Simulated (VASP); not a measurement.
# CeSi2Pd2: magnetic orders

Aim: compare collinear orders of CeSi2Pd2. The start is a computed cell from the Materials Project.

Program: VASP 6.6.1. Level of theory: PBE, DFT+U (Ce f 6 eV), spin-polarised, from parallel moments; plane waves and PAW (Ce, Si, Pd). Results are calculated unless marked as measured.

## 1. The starting structure

It takes space group I4/mmm (No. 139, tetragonal). Conventional cell: a = 4.236 Å, b = 4.236 Å, c = 9.906 Å, α = 90.00°, β = 90.00°, γ = 90.00°. Nearest to Ce lie 10 Si at 3.22 to 3.77 Å and 8 Pd at 3.26 Å. Nearest to Si lie 1 Si at 2.36 Å and 4 Pd at 2.48 Å and 5 Ce at 3.22 to 3.77 Å. Nearest to Pd lie 4 Si at 2.48 Å and 4 Pd at 3.00 Å and 4 Ce at 3.26 Å. Farther neighbours are not listed.

As a file:

```xyz
5
Lattice="-2.1178 2.1178 4.9531 2.1178 -2.1178 4.9531 2.1178 2.1178 -4.9531" Properties=species:S:1:pos:R:3 pbc="T T T"
Ce    0.0000    0.0000    0.0000
Si    0.0000    0.0000    6.1329
Si    0.0000    0.0000    3.7733
Pd    2.1178    0.0000    2.4765
Pd    0.0000    2.1178    2.4765
```

## 2. Magnetic order, 5 atoms

Each run starts from other signs of the moments at the same geometry and cutoff; gentle mixing helps it keep them. Any wave vector in a name is a fraction of the reciprocal vectors of the first cell as typed.

The input, INCAR:

```
SYSTEM = CeSi2Pd2
PREC = Accurate
ENCUT = 350
EDIFF = 1E-06
NELM = 150
ISMEAR = -1
SIGMA = 0.15
LREAL = .FALSE.
ALGO = Normal
GGA = PE
NBANDS = 27
ISPIN = 2
MAGMOM = 1 0 0 0 0
LDAU = .TRUE.
LDAUTYPE = 2
LDAUL = 3 -1 -1
LDAUU = 6 0 0
LDAUJ = 0 0 0
LDAUPRINT = 1
LASPH = .TRUE.
LMAXMIX = 6
AMIX = 0.2
BMIX = 1E-04
AMIX_MAG = 0.8
BMIX_MAG = 1E-04
LORBIT = 11
LWAVE = .FALSE.
LCHARG = .TRUE.
KPAR = 4
```

The input, POSCAR:

```
CeSi2Pd2
1.0
   -2.1178150268      2.1178150268      4.9530901522
    2.1178150268     -2.1178150268      4.9530901522
    2.1178150268      2.1178150268     -4.9530901522
Ce Si Pd
1 2 2
Direct
    0.0000000000      0.0000000000      0.0000000000
    0.6190979300      0.6190979300      0.0000000000
    0.3809020700      0.3809020700      0.0000000000
    0.2500000000      0.7500000000      0.5000000000
    0.7500000000      0.2500000000      0.5000000000
```

The input, KPOINTS:

```
Automatic mesh
0
Gamma
12 12 12
0 0 0
```

The projector-augmented-wave data sets are Ce, Si and Pd (PBE family, release 64).

Run with:

```console
$ mpirun -np 4 vasp_std
```

What it wrote:

```text
[banner, memory and clock lines left out]
running    4 mpi-ranks, on    1 nodes
 distrk:  each k-point on    1 cores,    4 groups
 distr:  one band on    1 cores,    1 groups

 POSCAR found type information on POSCAR CeSiPd
 POSCAR found :  3 types and       5 ions
 LDA part: xc-table for (Slater+PW92), standard interpolation
 POSCAR, INCAR and KPOINTS ok, starting setup
 FFT: planning ... GRIDC
 FFT: planning ... GRID_SOFT
 FFT: planning ... GRID
 WAVECAR not read
 entering main loop
       N       E                     dE             d eps       ncg     rms          rms(c)
DAV:   1     0.275036466813E+03    0.27504E+03   -0.13114E+04 17604   0.118E+03
DAV:   2     0.132189897760E+02   -0.26182E+03   -0.24058E+03 20668   0.270E+02
DAV:   3    -0.310572659947E+02   -0.44276E+02   -0.42155E+02 25553   0.100E+02
DAV:   4    -0.327242174668E+02   -0.16670E+01   -0.16401E+01 28389   0.241E+01
DAV:   5    -0.328013024952E+02   -0.77085E-01   -0.76953E-01 29709   0.417E+00    0.158E+01
DAV:   6    -0.299874896708E+02    0.28138E+01   -0.68603E+00 24015   0.169E+01    0.900E+00
DAV:   7    -0.315551181218E+02   -0.15676E+01   -0.16608E+01 29835   0.142E+01    0.215E+01
DAV:   8    -0.298676185366E+02    0.16875E+01   -0.31274E+00 29575   0.102E+01    0.591E+00
DAV:   9    -0.297187516155E+02    0.14887E+00   -0.86023E-01 26737   0.472E+00    0.375E+00
DAV:  10    -0.298432223674E+02   -0.12447E+00   -0.54111E-01 25572   0.374E+00    0.528E+00
DAV:  11    -0.298425559575E+02    0.66641E-03   -0.22643E-02 30636   0.703E-01    0.520E+00
DAV:  12    -0.298072812657E+02    0.35275E-01   -0.10271E-01 26232   0.966E-01    0.408E+00
DAV:  13    -0.297285606609E+02    0.78721E-01   -0.23657E-01 26513   0.258E+00    0.149E+00
DAV:  14    -0.297470981953E+02   -0.18538E-01   -0.19575E-01 31575   0.178E+00    0.952E-01
DAV:  15    -0.297619426691E+02   -0.14844E-01   -0.18992E-02 29007   0.491E-01    0.123E+00
DAV:  16    -0.297252683113E+02    0.36674E-01   -0.94363E-02 29022   0.111E+00    0.818E-01
DAV:  17    -0.297183326441E+02    0.69357E-02   -0.14275E-01 28048   0.105E+00    0.127E+00
DAV:  18    -0.297258539790E+02   -0.75213E-02   -0.57396E-02 30952   0.615E-01    0.160E+00
DAV:  19    -0.297383000668E+02   -0.12446E-01   -0.77748E-03 25922   0.442E-01    0.221E+00
DAV:  20    -0.297218151084E+02    0.16485E-01   -0.35434E-02 27641   0.736E-01    0.128E+00
DAV:  21    -0.297203060667E+02    0.15090E-02   -0.14422E-02 29545   0.394E-01    0.826E-01
DAV:  22    -0.297182300477E+02    0.20760E-02   -0.57589E-03 27974   0.197E-01    0.860E-01
DAV:  23    -0.297229519048E+02   -0.47219E-02   -0.12419E-02 26770   0.322E-01    0.140E+00
DAV:  24    -0.297241333535E+02   -0.11814E-02   -0.27870E-02 29286   0.526E-01    0.198E+00
DAV:  25    -0.297205559741E+02    0.35774E-02   -0.10174E-02 31270   0.304E-01    0.209E+00
DAV:  26    -0.297080736028E+02    0.12482E-01   -0.37454E-02 28998   0.573E-01    0.100E+00
DAV:  27    -0.297173116162E+02   -0.92380E-02   -0.77528E-03 26941   0.363E-01    0.137E+00
DAV:  28    -0.297136968199E+02    0.36148E-02   -0.13130E-03 27728   0.176E-01    0.126E+00
DAV:  29    -0.297149027385E+02   -0.12059E-02   -0.15909E-03 29521   0.121E-01    0.142E+00
DAV:  30    -0.297141123631E+02    0.79038E-03   -0.50257E-04 29268   0.708E-02    0.129E+00
[...]
DAV:  51    -0.297109354685E+02   -0.43905E-03   -0.19229E-03 26355   0.131E-01    0.293E-01
DAV:  52    -0.297107435298E+02    0.19194E-03   -0.73422E-04 29651   0.860E-02    0.242E-01
DAV:  53    -0.297108340157E+02   -0.90486E-04   -0.44034E-04 26623   0.797E-02    0.213E-01
DAV:  54    -0.297107896108E+02    0.44405E-04   -0.13401E-03 28066   0.126E-01    0.139E-01
DAV:  55    -0.297108412676E+02   -0.51657E-04   -0.58099E-04 28546   0.916E-02    0.986E-02
DAV:  56    -0.297108732230E+02   -0.31955E-04   -0.21190E-04 27882   0.582E-02    0.695E-02
DAV:  57    -0.297108946791E+02   -0.21456E-04   -0.64720E-05 24687   0.304E-02    0.557E-02
DAV:  58    -0.297109165388E+02   -0.21860E-04   -0.16788E-04 27025   0.508E-02    0.395E-02
DAV:  59    -0.297109149032E+02    0.16356E-05   -0.51846E-05 24316   0.283E-02    0.261E-02
DAV:  60    -0.297109138595E+02    0.10437E-05   -0.34384E-05 21649   0.218E-02    0.204E-02
DAV:  61    -0.297109174047E+02   -0.35452E-05   -0.51074E-05 23605   0.282E-02    0.167E-02
DAV:  62    -0.297109175065E+02   -0.10182E-06   -0.34600E-06 16982   0.119E-02
   1 F= -.29710918E+02 E0= -.29543311E+02  d E =-.335212E+00  mag=     0.0096
```

Elapsed: 10 min, on 4 MPI ranks of Intel Xeon Platinum 8488C (Sapphire Rapids), shared host; peak memory 2.2 GiB.

Lines that name or quote the potential files are left out of all logs, and their timing lines are given in words.

Parts of OUTCAR (step 2):

```text
ion  position               nearest neighbor table
   1  0.000  0.000  0.000-   5 3.26   4 3.26   4 3.26   5 3.26   4 3.26   5 3.26   5 3.26   4 3.26

  LATTYP: Found a body centered tetragonal cell.
 ALAT       =     4.2356300536
 C/A-ratio  =     2.3387737312

 Subroutine GETGRP returns: Found 16 space group operations
 (whereof 16 operations were pure point group operations)

The static configuration has the point symmetry D_4h.

 Found    163 irreducible k-points:

   k-points           NKPTS =    163   k-points in BZ     NKDIM =    163   number of bands    NBANDS=     27

   dimension x,y,z NGX =    36 NGY =   36 NGZ =   36
   dimension x,y,z NGXF=    72 NGYF=   72 NGZF=   72

   ENCUT  =  350.0 eV  25.72 Ry    5.07 a.u.   8.83  8.83  8.83*2*pi/ulx,y,z

   NELECT =      40.0000    total number of electrons

 k-points in reciprocal lattice and weights: Automatic mesh
   0.00000000  0.00000000  0.00000000       0.001
   0.08333333  0.00000000  0.00000000       0.005
   0.16666667 -0.00000000  0.00000000       0.005
   0.25000000  0.00000000  0.00000000       0.005
   0.33333333  0.00000000  0.00000000       0.005
   0.41666667  0.00000000 -0.00000000       0.005
   0.50000000  0.00000000  0.00000000       0.002
   0.08333333  0.08333333  0.00000000       0.005
   0.16666667  0.08333333  0.00000000       0.009
[...]
-0.41666667 -0.41666667  0.41666667       0.001
   0.50000000  0.50000000  0.50000000       0.001

atom =   1  type =  1  l = 3

 onsite density matrix

spin component  1

  0.0465 -0.0000 -0.0434  0.0000  0.0000 -0.0000 -0.0000
 -0.0000  0.0142 -0.0000  0.0000 -0.0000  0.0000 -0.0000
 -0.0434 -0.0000  0.0674  0.0000 -0.0000  0.0000 -0.0000
  0.0000  0.0000  0.0000  0.0158 -0.0000  0.0000  0.0000
  0.0000 -0.0000 -0.0000 -0.0000  0.0674 -0.0000  0.0434
 -0.0000  0.0000  0.0000  0.0000 -0.0000  0.0678 -0.0000
 -0.0000 -0.0000 -0.0000  0.0000  0.0434 -0.0000  0.0465

spin component  2

  0.0445  0.0000 -0.0434  0.0000  0.0000 -0.0000 -0.0000
  0.0000  0.0140 -0.0000  0.0000 -0.0000  0.0000 -0.0000
 -0.0434 -0.0000  0.0704  0.0000 -0.0000  0.0000 -0.0000
  0.0000  0.0000  0.0000  0.0158 -0.0000  0.0000  0.0000
  0.0000 -0.0000 -0.0000 -0.0000  0.0704 -0.0000  0.0434
 -0.0000  0.0000  0.0000  0.0000 -0.0000  0.0571 -0.0000
 -0.0000 -0.0000 -0.0000  0.0000  0.0434 -0.0000  0.0445

 occupancies and eigenvectors

  o =  0.0121  v =  0.0000  0.0000  0.0000  0.0000  0.0000  0.0000  0.0000 -0.0142  0.0000 -0.0106  0.0000  0.5974  0.0000 -0.8018      0.0000  0.0000  0.0000  0.0000  0.0000  0.0000  0.0000  0.0000  0.0000  0.0000  0.0000  0.0000  0.0000  0.0000
  o =  0.0121  v =  0.0000  0.0000  0.0000  0.0000  0.0000  0.0000  0.0000  0.8018  0.0000  0.5974 -0.0000  0.0106 -0.0000 -0.0142      0.0000  0.0000  0.0000  0.0000  0.0000  0.0000  0.0000  0.0000  0.0000  0.0000  0.0000  0.0000  0.0000  0.0000
  o =  0.0123  v =  0.0129  0.0000  0.0102 -0.0000 -0.6189 -0.0000  0.7853  0.0000  0.0000  0.0000  0.0000  0.0000  0.0000  0.0000      0.0000  0.0000  0.0000  0.0000  0.0000  0.0000  0.0000  0.0000  0.0000  0.0000  0.0000  0.0000  0.0000  0.0000
  o =  0.0123  v = -0.7853 -0.0000 -0.6189  0.0000 -0.0102  0.0000  0.0129  0.0000  0.0000  0.0000  0.0000  0.0000  0.0000  0.0000      0.0000  0.0000  0.0000  0.0000  0.0000  0.0000  0.0000  0.0000  0.0000  0.0000  0.0000  0.0000  0.0000  0.0000
  o =  0.0140  v =  0.0000  0.0000  0.0000  0.0000  0.0000  0.0000  0.0000  0.0000 -1.0000  0.0000  0.0000  0.0000  0.0000 -0.0000      0.0000  0.0000  0.0000  0.0000  0.0000  0.0000  0.0000  0.0000  0.0000  0.0000  0.0000  0.0000  0.0000  0.0000
  o =  0.0142  v =  0.0000 -1.0000  0.0000 -0.0000 -0.0000  0.0000  0.0000  0.0000  0.0000  0.0000  0.0000  0.0000  0.0000  0.0000      0.0000  0.0000  0.0000  0.0000  0.0000  0.0000  0.0000  0.0000  0.0000  0.0000  0.0000  0.0000  0.0000  0.0000
  o =  0.0158  v =  0.0000  0.0000  0.0000  0.0000  0.0000  0.0000  0.0000 -0.0000 -0.0000 -0.0000 -1.0000  0.0000  0.0000 -0.0000      0.0000  0.0000  0.0000  0.0000  0.0000  0.0000  0.0000  0.0000  0.0000  0.0000  0.0000  0.0000  0.0000  0.0000
  o =  0.0158  v = -0.0000  0.0000 -0.0000 -1.0000  0.0000  0.0000 -0.0000  0.0000  0.0000  0.0000  0.0000  0.0000  0.0000  0.0000      0.0000  0.0000  0.0000  0.0000  0.0000  0.0000  0.0000  0.0000  0.0000  0.0000  0.0000  0.0000  0.0000  0.0000
  o =  0.0571  v =  0.0000  0.0000  0.0000  0.0000  0.0000  0.0000  0.0000 -0.0000 -0.0000  0.0000 -0.0000 -0.0000 -1.0000 -0.0000      0.0000  0.0000  0.0000  0.0000  0.0000  0.0000  0.0000  0.0000  0.0000  0.0000  0.0000  0.0000  0.0000  0.0000
  o =  0.0678  v = -0.0000 -0.0000  0.0000 -0.0000  0.0000 -1.0000 -0.0000  0.0000  0.0000  0.0000  0.0000  0.0000  0.0000  0.0000      0.0000  0.0000  0.0000  0.0000  0.0000  0.0000  0.0000  0.0000  0.0000  0.0000  0.0000  0.0000  0.0000  0.0000
  o =  0.1016  v =  0.0000  0.0000 -0.0000  0.0000 -0.7854 -0.0000 -0.6190  0.0000  0.0000  0.0000  0.0000  0.0000  0.0000  0.0000      0.0000  0.0000  0.0000  0.0000  0.0000  0.0000  0.0000  0.0000  0.0000  0.0000  0.0000  0.0000  0.0000  0.0000
  o =  0.1016  v =  0.6190  0.0000 -0.7854 -0.0000  0.0000 -0.0000  0.0000  0.0000  0.0000  0.0000  0.0000  0.0000  0.0000  0.0000      0.0000  0.0000  0.0000  0.0000  0.0000  0.0000  0.0000  0.0000  0.0000  0.0000  0.0000  0.0000  0.0000  0.0000
  o =  0.1027  v =  0.0000  0.0000  0.0000  0.0000  0.0000  0.0000  0.0000  0.0000  0.0000 -0.0000 -0.0000 -0.8019  0.0000 -0.5975      0.0000  0.0000  0.0000  0.0000  0.0000  0.0000  0.0000  0.0000  0.0000  0.0000  0.0000  0.0000  0.0000  0.0000
  o =  0.1027  v =  0.0000  0.0000  0.0000  0.0000  0.0000  0.0000  0.0000  0.5975  0.0000 -0.8019 -0.0000  0.0000 -0.0000  0.0000      0.0000  0.0000  0.0000  0.0000  0.0000  0.0000  0.0000  0.0000  0.0000  0.0000  0.0000  0.0000  0.0000  0.0000

 average (electrostatic) potential at core
       1 -77.1313       2 -79.9499       3 -79.9499       4 -71.7894       5 -71.7894

 E-fermi :   9.3885

 spin component 1
 k-point     1 :       0.0000    0.0000    0.0000
  band No.  band energies     occupation
    ...
     16       7.0383      1.00000
     17       7.9256      0.99994
     18       7.9256      0.99994
     19       7.9759      0.99992
     20       8.4574      0.99799
     21       9.4519      0.39591
     22       9.4519      0.39590
     23       9.9904      0.01776
     24      10.3784      0.00136
     25      10.3944      0.00122
    ...

 k-point     2 :       0.0833    0.0000    0.0000
  band No.  band energies     occupation
    ...
     16       7.1568      1.00000
     17       7.5208      1.00000
     18       7.8823      0.99996
     19       8.3995      0.99863
     20       8.4516      0.99807
     21       9.4285      0.43382
     22       9.4953      0.32918
     23      10.0026      0.01640
     24      10.3786      0.00136
     25      10.3809      0.00134
    ...

 k-point     3 :       0.1667   -0.0000    0.0000
  band No.  band energies     occupation
    ...
     16       7.1204      1.00000
     17       7.3460      1.00000
     18       7.7120      0.99999
     19       8.4942      0.99743
     20       8.7974      0.98093
     21       9.4021      0.47738
     22       9.6135      0.18243
     23      10.0333      0.01340
     24      10.3179      0.00203
     25      10.3371      0.00179
    ...

 k-point     4 :       0.2500    0.0000    0.0000
  band No.  band energies     occupation
    ...
     16       6.7548      1.00000
     17       7.1666      1.00000
     18       7.6042      0.99999
     19       8.7392      0.98699
     20       8.8755      0.96833
     21       9.6036      0.19252
     22       9.7597      0.07766
     23      10.0747      0.01020
     24      10.2143      0.00405
     25      10.2998      0.00229
    ...

 k-point     5 :       0.3333    0.0000    0.0000
  band No.  band energies     occupation
    ...
     16       6.5396      1.00000
     17       6.7409      1.00000
     18       7.5422      1.00000
     19       8.7336      0.98746
     20       9.1865      0.79364
     21       9.8142      0.05531
     22       9.8886      0.03442
     23      10.1254      0.00730
     24      10.2448      0.00331
     25      10.2909      0.00243
    ...

 k-point     6 :       0.4167    0.0000   -0.0000
  band No.  band energies     occupation
    ...
     15       6.1352      1.00000
     16       6.1935      1.00000
     17       6.6152      1.00000
     18       7.4647      1.00000
     19       8.6112      0.99442
     20       9.5628      0.23829
     21       9.8538      0.04304
     22      10.0238      0.01427
     23      10.2289      0.00368
     24      10.2920      0.00242
    ...

  Total       -1.1268051     -1.1268051      0.4590289      0.0000000      0.0000000      0.0000000
  in kB      -20.3164165    -20.3164165      8.2763409      0.0000000      0.0000000      0.0000000
  external PRESSURE =     -10.7854974 kB  Pullay stress =       0.0000000 kB

  energy-cutoff  :      350.00
  volume of cell :       88.86
      direct lattice vectors                 reciprocal lattice vectors
    -2.117815027  2.117815027  4.953090152     0.000000000  0.236092385  0.100947082
     2.117815027 -2.117815027  4.953090152     0.236092385  0.000000000  0.100947082
     2.117815027  2.117815027 -4.953090152     0.236092385  0.236092385  0.000000000

 POSITION                                       TOTAL-FORCE (eV/Angst)
 -----------------------------------------------------------------------------------
      0.00000      0.00000      0.00000         0.000000      0.000000     -0.000000
      0.00000      0.00000      6.13290        -0.000000     -0.000000     -0.058948
      0.00000      0.00000      3.77328        -0.000000     -0.000000      0.058948
      2.11782      0.00000      2.47655         0.000000      0.000000      0.000000
      0.00000      2.11782      2.47655         0.000000      0.000000     -0.000000
 -----------------------------------------------------------------------------------
    total drift:                               -0.000000      0.000000     -0.000000

  FREE ENERGIE OF THE ION-ELECTRON SYSTEM (eV)
  ---------------------------------------------------
  free  energy   TOTEN  =       -29.7109175065 eV

  energy  without entropy=      -29.3757052290  energy(sigma->0) =      -29.54331137

 total charge
# of ion       s       p       d       f       tot
--------------------------------------------------
    1        1.980   5.741   1.011   0.639   9.371
    2        0.742   0.876   0.000   0.000   1.618
    3        0.742   0.876   0.000   0.000   1.618
    4        0.520   0.609   8.541   0.000   9.670
    5        0.520   0.609   8.541   0.000   9.670
--------------------------------------------------
tot          4.503   8.712  18.094   0.639  31.948

 magnetization (x)
# of ion       s       p       d       f       tot
--------------------------------------------------
    1       -0.000  -0.000   0.000   0.011   0.011
    2       -0.000  -0.000   0.000   0.000  -0.000
    3       -0.000  -0.000   0.000   0.000  -0.000
    4        0.000   0.000  -0.000   0.000  -0.000
    5        0.000   0.000  -0.000   0.000  -0.000
--------------------------------------------------
tot         -0.000   0.000  -0.000   0.011   0.010

[... 6 further parts left out ...]
```

DFT+U on an f shell has many metastable occupations, and no search among them was made.

Numbers from this step:

| Item | Value |
| --- | --- |
| electronic cycles | 62 |
| electrons | 40 |
| free energy (TOTEN) | -29.71 eV |
| energy at zero smearing | -29.54 eV |
| Fermi energy | 9.389 eV |
| moment of the cell, from the last line of the log | 0.0096 μB |
| metallic | yes |

Spin moment in the PAW sphere by atom:

```
atom  spin moment in the PAW sphere (μB)
 Ce1                              0.0110
 Si2                              0.0000
 Si3                              0.0000
 Pd4                              0.0000
 Pd5                              0.0000
```

Force by atom:

```csv
atom,x (eV/Å),y (eV/Å),z (eV/Å),size
Ce1,0.0000,0.0000,0.0000,0.0000
Si2,0.0000,0.0000,-0.0589,0.0589
Si3,0.0000,0.0000,0.0589,0.0589
Pd4,0.0000,0.0000,0.0000,0.0000
Pd5,0.0000,0.0000,0.0000,0.0000
```

Spin density in the ac plane of the conventional cell at fractional y = 0.000, with atoms of Ce and Si and Pd within 0.2 Å of it.

Ten even steps from '_' (-0.89 × 1e-3 e/Å³) to '@' (8.06 × 1e-3 e/Å³), each cell a mean:
```
**##++................--####
__..::..................::__
____....................____
............____............
..........__________........
........____________........
____________________________
____________________________
..________..........________
..______............________
________..............______
________............________
________............________
________..............______
..______............________
____________________________
____________________________
......__________________....
..........__________........
..........________..........
____......................__
____....................____
__--==................::==..
@@@@++................::##@@
```
Columns run along a (4.2 Å), rows up along c (9.9 Å), edges of the conventional cell, whose origin can differ from the input's. Atoms in or near the plane, at fractional coordinates: Ce at (0.00, 0.00), Si at (0.00, 0.62), Si at (0.00, 0.38), Pd at (0.50, 0.25), Pd at (0.50, 0.75).

(Continued in part 2 of 2.)

[Lines on the potential files, build, host, timing and source positions are cut from VASP's logs without a mark.]

[Logs are printed without paths, hosts, clocks, repeated set-up lines and the standing remarks that a program may print on its own settings, such as how far it seeks lower states.]

[Hosts, paths, dates, database ids (printed as entryN), source tags and the programs' standing remarks are cut or masked in the printed files.]

[Runs that stopped without an error message from VASP are left out.]

[In band tables of VASP the shares of atoms and orbitals are scaled to a sum of 1 inside the atoms' spheres.]
